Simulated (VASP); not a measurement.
# Zn16HO16 (a cell with a defect) in VASP: a series of runs, part 2 of 3

VASP 6.6.1. Earlier steps stand in the parts before.

### Step 3. Single point, HSE06

POSCAR reads:

```
Zn16HO16
1.0
    6.5590399400      0.0000000000      0.0000000000
   -3.2795199700      5.6802952100      0.0000000000
    0.0000000000      0.0000000000     10.5865021100
Zn O H
16 16 1
Direct
    0.1662286340      0.3325417710      0.2509164850
    0.3162044720      0.1580671840     -0.0073163330
    0.1695924240      0.3393932070      0.7500102150
    0.3148721460      0.1574237210      0.5105722280
    0.1662162730      0.8336013830      0.2509243840
    0.3332193110      0.6665727090      0.0047677300
    0.1696008820      0.8301546870      0.7500235970
    0.3331800420      0.6665717630      0.4977075840
    0.6666411340      0.3332452720      0.1702632930
    0.8417553050      0.1580391860     -0.0073550500
    0.6665259590      0.3332409550      0.7579564520
    0.8422668440      0.1574773970      0.5105031970
    0.6672571780      0.8335822800      0.2509092200
    0.8417389220      0.6836199200     -0.0073381360
    0.6603859780      0.8301767860      0.7499962470
    0.8422938000      0.6848171980      0.5105369630
    0.3278754740      0.1638941620      0.1831000270
    0.1646292790      0.3294893990      0.4390524980
    0.3347981310      0.1673727630      0.6955516900
    0.1690536730      0.3382044510      0.9358886830
    0.3332179650      0.6665745970      0.1923645250
    0.1646350370      0.8351096580      0.4390614400
    0.3331950850      0.6665749460      0.6834058860
    0.1690401890      0.8307703340      0.9359029980
    0.8359834090      0.1638313380      0.1830437710
    0.6664294910      0.3332392120      0.4643266540
    0.8323792470      0.1673961930      0.6955002920
    0.6665721550      0.3332420310      0.9554478240
    0.8359525660      0.6720069300      0.1830698960
    0.6702644950      0.8351199690      0.4390455780
    0.8323884570      0.6649529360      0.6955257760
    0.6615804180      0.8307481280      0.9358739490
    0.6662272510      0.3332339720      0.3874471660
```

INCAR.step1 reads:

```
SYSTEM = Zn16HO16
  PREC = Accurate
  ENCUT = 520
  EDIFF = 1E-5
  ISMEAR = -1
  SIGMA = 0.01
  LREAL = Auto
  LASPH = .True.
  NELM = 100
  ALGO = Normal
  ISIF = 2
  LWAVE = .True.
  LCHARG = .False.
  NBANDS = 166
  GGA = PE
  NELECT = 288.0
  LUSENCCL = .False.
```

INCAR.step2 reads:

```
SYSTEM = Zn16HO16
  PREC = Accurate
  ENCUT = 520
  EDIFF = 1E-6
  ISMEAR = -1
  SIGMA = 0.01
  LREAL = Auto
  LASPH = .True.
  NELM = 100
  ALGO = Normal
  ISIF = 2
  LWAVE = .False.
  LCHARG = .False.
  GGA = PE
  LHFCALC = .True.
  HFSCREEN = 0.2079
  PRECFOCK = Fast
  NBANDS = 166
  ISTART = 1
  NELECT = 288.0
  LUSENCCL = .False.
```

KPOINTS reads:

```
Automatic mesh
0
Gamma
  1 1 1
  0 0 0
```

Potentials or basis: VASP PAW PBE potentials, release 64 (Zn, O, H).

The run is started by

```
$ cat potpaw_PBE.64/Zn/POTCAR potpaw_PBE.64/O/POTCAR potpaw_PBE.64/H/POTCAR > POTCAR
$ cp INCAR.step1 INCAR
$ mpirun -np 1 vasp_gam > vasp.out
$ cp INCAR.step2 INCAR
$ mpirun -np 1 vasp_gam > vasp.out
```

Run time: 6.2 min. Hardware: 1 × NVIDIA H100 80GB with 1 thread of AMD EPYC 7R13 (Zen 3), shared host; peak memory 1.4 GiB.

Results (log left out):

```yaml
Free_energy: -182.4768 eV
Largest_force: 14.009 eV/Å
```

Forces on the atoms (eV/Å):
```
Zn    0.000  -0.015  -0.027
Zn    0.003   0.002   0.010
Zn    0.000  -0.003  -0.001
Zn   -0.014  -0.008   0.051
Zn   -0.013   0.007  -0.027
Zn    0.000   0.000   0.007
Zn   -0.003   0.002  -0.001
Zn    0.000   0.000  -0.003
Zn    0.000   0.000   0.124
Zn   -0.003   0.002   0.010
Zn    0.000   0.000   0.042
Zn    0.014  -0.008   0.051
Zn    0.012   0.007  -0.027
Zn    0.000  -0.003   0.011
Zn    0.003   0.001  -0.001
Zn    0.000   0.017   0.051
O    -0.042  -0.025   0.040
O    -0.001   0.014  -0.001
O    -0.002  -0.001  -0.003
O     0.000   0.028  -0.008
O     0.001   0.001   0.002
O     0.012  -0.008  -0.001
O     0.000   0.000  -0.008
O     0.024  -0.014  -0.009
O     0.042  -0.025   0.041
O     0.022   0.001  13.707
O     0.002  -0.001  -0.002
O     0.000   0.000  -0.050
O     0.000   0.049   0.040
O    -0.013  -0.007  -0.001
O     0.000   0.002  -0.002
O    -0.024  -0.013  -0.009
H    -0.021  -0.001 -14.009
```

Levels at points of the mesh, in eV from the Fermi level:
| k point | band 141 | band 142 | band 143 | band 144 | band 145 | band 146 | band 147 | band 148 |
| --- | --- | --- | --- | --- | --- | --- | --- | --- |
| (0.00, 0.00, 0.00) | -0.67 | -0.36 | -0.34 | -0.34 | 2.16 | 4.79 | 4.86 | 6.46 |

Caveat: the k points lie up to 1.11 Å⁻¹ apart, too coarse for converged energies, forces and pressures; the cell carries a net charge on a neutralising background, which shifts energy and pressure; the cell is charged against a uniform background, so pressure and absolute levels hang on convention; the PAW data sets were made with another functional, which shifts forces and pressure a little.

### Step 4. Single point, HSE06

POSCAR: that of step 3 with these lines changed.

```diff
@@ -33,3 +33,3 @@
     0.8359834090      0.1638313380      0.1830437710
-    0.6664294910      0.3332392120      0.4643266540
+    0.6664325330      0.3332392910      0.4654982070
     0.8323792470      0.1673961930      0.6955002920
@@ -40,2 +40,2 @@
     0.6615804180      0.8307481280      0.9358739490
-    0.6662272510      0.3332339720      0.3874471660
+    0.6661814690      0.3332328000      0.3682141350
```

INCAR.step1 reads:

```
  PREC = Accurate
  ENCUT = 520
  EDIFF = 1E-5
  ISMEAR = -1
  SIGMA = 0.01
  LREAL = Auto
  LASPH = True
  NELM = 80
  ALGO = Normal
  ISIF = 2
  LWAVE = True
  LCHARG = False
  GGA = PE
  NELECT = 288.0
  NBANDS = 166
  LUSENCCL = False
```

INCAR.step2 reads:

```
  PREC = Accurate
  ENCUT = 520
  EDIFF = 1E-6
  ISMEAR = -1
  SIGMA = 0.01
  LREAL = Auto
  LASPH = True
  NELM = 80
  ALGO = Normal
  ISIF = 2
  LWAVE = False
  LCHARG = False
  GGA = PE
  LHFCALC = True
  HFSCREEN = 0.2079
  PRECFOCK = Fast
  ISTART = 1
  NELECT = 288.0
  NBANDS = 166
  LUSENCCL = False
```

KPOINTS reads:

```
Automatic mesh
0
Gamma
  1 1 1
```

The run is started by

```
$ cat potpaw_PBE.64/Zn/POTCAR potpaw_PBE.64/O/POTCAR potpaw_PBE.64/H/POTCAR > POTCAR
$ cp INCAR.step1 INCAR
$ mpirun -np 1 vasp_gam > vasp.out
$ cp INCAR.step2 INCAR
$ mpirun -np 1 vasp_gam > vasp.out
```

It took 5.8 min on 1 × NVIDIA H100 80GB with 1 thread of AMD EPYC 7R13 (Zen 3), shared host; peak memory 1.4 GiB.

The run converged. Its results:

- Free energy: -183.2221 eV
- Largest force: 2.817 eV/Å

Forces on the atoms (eV/Å):
```
Zn   0.000  0.003  0.024
Zn  -0.003 -0.001 -0.012
Zn   0.000 -0.001 -0.019
Zn   0.023  0.013 -0.025
Zn   0.003 -0.002  0.024
Zn   0.000  0.000  0.006
Zn  -0.001  0.001 -0.019
Zn   0.000  0.000 -0.018
Zn   0.000  0.000 -0.034
Zn   0.002 -0.002 -0.012
Zn   0.000  0.000  0.014
Zn  -0.023  0.013 -0.024
Zn  -0.003 -0.002  0.024
Zn   0.000  0.003 -0.011
Zn   0.001  0.000 -0.020
Zn   0.000 -0.026 -0.024
O   -0.021 -0.012  0.024
O   -0.001  0.016 -0.033
O   -0.002 -0.001  0.024
O    0.000  0.025  0.006
O    0.001  0.001 -0.013
O    0.014 -0.009 -0.033
O    0.000  0.000  0.009
O    0.022 -0.012  0.005
O    0.021 -0.013  0.024
O   -0.004  0.001 -2.743
O    0.002 -0.001  0.025
O    0.000  0.000 -0.011
O    0.000  0.025  0.024
O   -0.014 -0.008 -0.032
O    0.000  0.002  0.024
O   -0.021 -0.012  0.005
H    0.004  0.000  2.817
```

Levels at points of the mesh, in eV from the Fermi level:
```csv
k point,band 141,band 142,band 143,band 144,band 145,band 146,band 147,band 148
"(0.00, 0.00, 0.00)",-0.65,-0.31,-0.31,-0.31,2.17,4.79,4.90,6.16
```

Caveat: the k points lie up to 1.11 Å⁻¹ apart, too coarse for converged energies, forces and pressures; the cell carries a net charge on a neutralising background, which shifts energy and pressure; the cell is charged against a uniform background, so pressure and absolute levels hang on convention; the PAW data sets were made with another functional, which shifts forces and pressure a little.

(Part 2 of 3 ends here.)
